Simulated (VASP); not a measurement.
# GaSe: input slips in a band-gap run and what they do, part 2 of 2

Some runs for the gap of GaSe get a fault in the input on purpose. Which of them show, and how? The starting structure is a measured crystal structure from the Crystallography Open Database. Cell and atoms stay as given unless a step says otherwise.

VASP 6.6.1.

Results so far: reference 0.988 eV; a cutoff far too low 0.652 eV.

The database entry behind the starting cell differs from later determinations by our own check (a about 0.4 % short), so it need not match the best structure at ambient conditions.

### 5. Bands with a k mesh far too coarse and no band path

Level of this step: LDA; plane waves and PAW (Se, Ga_d) (VASP).

A slip made on purpose: a k mesh far too coarse and no band path. Against step 2 the input has a 1×1×1 mesh and no band path (also changed: NELM, NBANDS, NCORE and KPAR).

File INCAR:

```
SYSTEM = GaSe
PREC = Accurate
ENCUT = 350
EDIFF = 1E-06
NELM = 60
ISMEAR = 0
SIGMA = 0.03
LREAL = .FALSE.
ALGO = Normal
GGA = CA
NBANDS = 47
LORBIT = 11
LWAVE = .FALSE.
LCHARG = .FALSE.
NCORE = 4
```

File POSCAR:

```
GaSe
1.0
    3.7420000000      0.0000000000      0.0000000000
   -1.8710000000      3.2406670610      0.0000000000
    0.0000000000      0.0000000000     15.9190000000
Se Ga
4 4
Direct
    0.6666666667      0.3333333333      0.4000000000
    0.3333333333      0.6666666667      0.9000000000
    0.6666666667      0.3333333333      0.1000000000
    0.3333333333      0.6666666667      0.6000000000
    0.6666666667      0.3333333333      0.8230000000
    0.3333333333      0.6666666667      0.3230000000
    0.6666666667      0.3333333333      0.6770000000
    0.3333333333      0.6666666667      0.1770000000
```

File KPOINTS:

```
Automatic mesh
0
Gamma
1 1 1
0 0 0
```

The projector-augmented-wave data sets are Se and Ga_d (LDA family, release 64).

Command:

```sh
mpirun -np 4 vasp_std
```

The log of the run:

```text
[banner, memory and clock lines left out]
running    4 mpi-ranks, on    1 nodes
[...]
LDA part: xc-table for (Slater(with rela. corr.)+CA(PZ))
 , standard interpolation
 POSCAR, INCAR and KPOINTS ok, starting setup
[...]
entering main loop
       N       E                     dE             d eps       ncg     rms          rms(c)
DAV:   1     0.663058480749E+03    0.66306E+03   -0.28386E+04   101   0.184E+03
DAV:   2     0.101612036581E+03   -0.56145E+03   -0.54425E+03   102   0.512E+02
DAV:   3    -0.186208968648E+01   -0.10347E+03   -0.99875E+02   116   0.152E+02
DAV:   4    -0.804816586751E+01   -0.61861E+01   -0.60763E+01   108   0.404E+01
[...]
DAV:  12    -0.358708187228E+01    0.79955E-05   -0.13120E-04   124   0.755E-02    0.240E-02
DAV:  13    -0.358708355437E+01   -0.16821E-05   -0.15040E-05   109   0.195E-02    0.445E-03
DAV:  14    -0.358708344731E+01    0.10705E-06   -0.13141E-06    84   0.779E-03
   1 F= -.35870834E+01 E0= -.35870834E+01  d E =-.210674E-14
```

Run time: 3.6 s. Hardware: 4 MPI ranks of Intel Xeon Platinum 8488C (Sapphire Rapids), shared host; peak memory 0.49 GiB.

Parts of OUTCAR (step 5):

```text
  Total       34.8423434     34.8423434     28.4895123      0.0000000      0.0000000     -0.0000000
  in kB      289.1771405    289.1771405    236.4512509      0.0000000      0.0000000     -0.0000000
  external PRESSURE =     271.6018440 kB  Pullay stress =       0.0000000 kB

 POSITION                                       TOTAL-FORCE (eV/Angst)
 -----------------------------------------------------------------------------------
      1.87100      1.08022      6.36760         0.000000      0.000000      1.796066
     -0.00000      2.16044     14.32710        -0.000000     -0.000000      1.796066
      1.87100      1.08022      1.59190         0.000000      0.000000     -1.796066
     -0.00000      2.16044      9.55140        -0.000000     -0.000000     -1.796066
      1.87100      1.08022     13.10134        -0.000000     -0.000000      0.900130
     -0.00000      2.16044      5.14184         0.000000     -0.000000      0.900130
      1.87100      1.08022     10.77716        -0.000000      0.000000     -0.900130
     -0.00000      2.16044      2.81766         0.000000     -0.000000     -0.900130
 -----------------------------------------------------------------------------------
    total drift:                               -0.000000      0.000000      0.000000

  FREE ENERGIE OF THE ION-ELECTRON SYSTEM (eV)
  ---------------------------------------------------
  free  energy   TOTEN  =        -3.5870834473 eV

  energy  without entropy=       -3.5870834473  energy(sigma->0) =       -3.58708345

[... 1 part as in an earlier step ...]

[... 2 further parts left out ...]
[key lines of the parts left out:]
E-fermi :   4.0261
```

With a k mesh far too coarse and no band path the gap is 0.769 eV, -0.220 eV from the reference, read on the mesh alone.

### 6. Bands with no empty bands

A slip made on purpose: no empty bands. Against step 2 the input has NBANDS = 38 and no band path (also changed: NELM).

Changes to INCAR since step 5:

```diff
@@ -10,3 +10,3 @@
 GGA = CA
-NBANDS = 47
+NBANDS = 38
 LORBIT = 11
@@ -14,2 +14,2 @@
 LCHARG = .FALSE.
-NCORE = 4
+KPAR = 4
```

POSCAR is that of step 5.

File KPOINTS:

```
Automatic mesh
0
Gamma
6 6 2
0 0 0
```

Command:

```sh
mpirun -np 4 vasp_std
```

The log of the run:

```text
[... set-up lines as in an earlier step ...]
 entering main loop
       N       E                     dE             d eps       ncg     rms          rms(c)
DAV:   1     0.691998916141E+03    0.69200E+03   -0.28575E+04  1064   0.223E+03
DAV:   2     0.913873215982E+02   -0.60061E+03   -0.60061E+03  1208   0.581E+02
DAV:   3    -0.225479458172E+02   -0.11394E+03   -0.11394E+03  1220   0.176E+02
DAV:   4    -0.351796157836E+02   -0.12632E+02   -0.12632E+02  1370   0.487E+01
[...]
DAV:  13    -0.352366298621E+02   -0.47225E-05   -0.44442E-05  1258   0.370E-02    0.893E-03
DAV:  14    -0.352366274999E+02    0.23622E-05   -0.16207E-05   872   0.196E-02    0.222E-03
DAV:  15    -0.352366277031E+02   -0.20319E-06   -0.39444E-06   806   0.108E-02
 -----------------------------------------------------------------------------
|                                                                             |
|           W    W    AA    RRRRR   N    N  II  N    N   GGGG   !!!           |
|           W    W   A  A   R    R  NN   N  II  NN   N  G    G  !!!           |
|           W    W  A    A  R    R  N N  N  II  N N  N  G       !!!           |
|           W WW W  AAAAAA  RRRRR   N  N N  II  N  N N  G  GGG   !            |
|           WW  WW  A    A  R   R   N   NN  II  N   NN  G    G                |
|           W    W  A    A  R    R  N    N  II  N    N   GGGG   !!!           |
|                                                                             |
|     Your highest band is occupied at some k-points! Unless you are          |
|     performing a calculation for an insulator or semiconductor, without     |
|     unoccupied bands, you have included TOO FEW BANDS!! Please increase     |
|     the parameter NBANDS in file INCAR to ensure that the highest band      |
|     is unoccupied at all k-points. It is always recommended to include      |
|     a few unoccupied bands to accelerate the convergence of                 |
|     molecular-dynamics runs (even for insulators or semiconductors),        |
|     since the presence of unoccupied bands improves wavefunction            |
|     prediction and helps to suppress 'band-crossings'.                      |
|                                                                             |
 -----------------------------------------------------------------------------

   1 F= -.35236628E+02 E0= -.35236628E+02  d E =-.190162E-14
```

Run time: 26 s. Hardware: 4 MPI ranks; peak memory 0.8 GiB.

From OUTCAR (step 6):

```text
  Total       -3.0524871     -3.0524871     -0.1522244      0.0000000      0.0000000      0.0000000
  in kB      -25.3343891    -25.3343891     -1.2633997      0.0000000      0.0000000      0.0000000
  external PRESSURE =     -17.3107260 kB  Pullay stress =       0.0000000 kB

 POSITION                                       TOTAL-FORCE (eV/Angst)
 -----------------------------------------------------------------------------------
      1.87100      1.08022      6.36760         0.000000     -0.000000     -0.539796
     -0.00000      2.16044     14.32710        -0.000000      0.000000     -0.539796
      1.87100      1.08022      1.59190        -0.000000     -0.000000      0.539796
     -0.00000      2.16044      9.55140        -0.000000      0.000000      0.539796
      1.87100      1.08022     13.10134         0.000000     -0.000000      1.226825
     -0.00000      2.16044      5.14184         0.000000     -0.000000      1.226825
      1.87100      1.08022     10.77716         0.000000      0.000000     -1.226825
     -0.00000      2.16044      2.81766         0.000000      0.000000     -1.226825
 -----------------------------------------------------------------------------------
    total drift:                               -0.000000      0.000000      0.000000

  FREE ENERGIE OF THE ION-ELECTRON SYSTEM (eV)
  ---------------------------------------------------
  free  energy   TOTEN  =       -35.2366277031 eV

  energy  without entropy=      -35.2366277031  energy(sigma->0) =      -35.23662770

[... 1 part as in an earlier step ...]

[... 2 further parts left out ...]
[key lines of the parts left out:]
E-fermi :   3.4554
```

The run converges, yet it holds no empty band, so no gap can be read from it.

### 7. The runs compared

```
                                     run          ended  gap (eV)  change (eV)  core minutes
                               reference      converged     0.988            -          6.87
                too few electronic steps  not converged         -            -          3.47
                    a cutoff far too low      converged     0.652       -0.336           2.2
a k mesh far too coarse and no band path      converged     0.769        -0.22          0.24
                          no empty bands      converged         -            -          1.73
```

Core minutes are wall time times ranks of the run shown, on a shared host.

### 8. Outcome

| Property | Result |
| --- | --- |
| reference gap | 0.988 eV |
| gap with a cutoff far too low | 0.652 eV |
| gap with a k mesh far too coarse and no band path | 0.769 eV |
| run with too few electronic steps | not converged |
| run with no empty bands | converged |

The run with too few electronic steps didn't converge. The run without empty bands converged, and still can't show a gap. Finished, but with signs in the output that stand out against the reference: a cutoff far too low, with the gap changed by -0.34 eV (signs: a stress of up to 476.4 GPa and forces of up to 3.54 eV/Å); a k mesh far too coarse and no band path, with the gap changed by -0.22 eV (signs: a stress of up to 28.9 GPa and forces of up to 1.80 eV/Å). Further runs on this material are not shown.

[Lines on the potential files, build, host, timing and source positions are cut from VASP's logs without a mark.]

[Logs are printed without paths, hosts, clocks, repeated set-up lines and the standing remarks that a program may print on its own settings, such as how far it seeks lower states.]

[Hosts, paths, dates, database ids (printed as entryN), source tags and the programs' standing remarks are cut or masked in the printed files.]
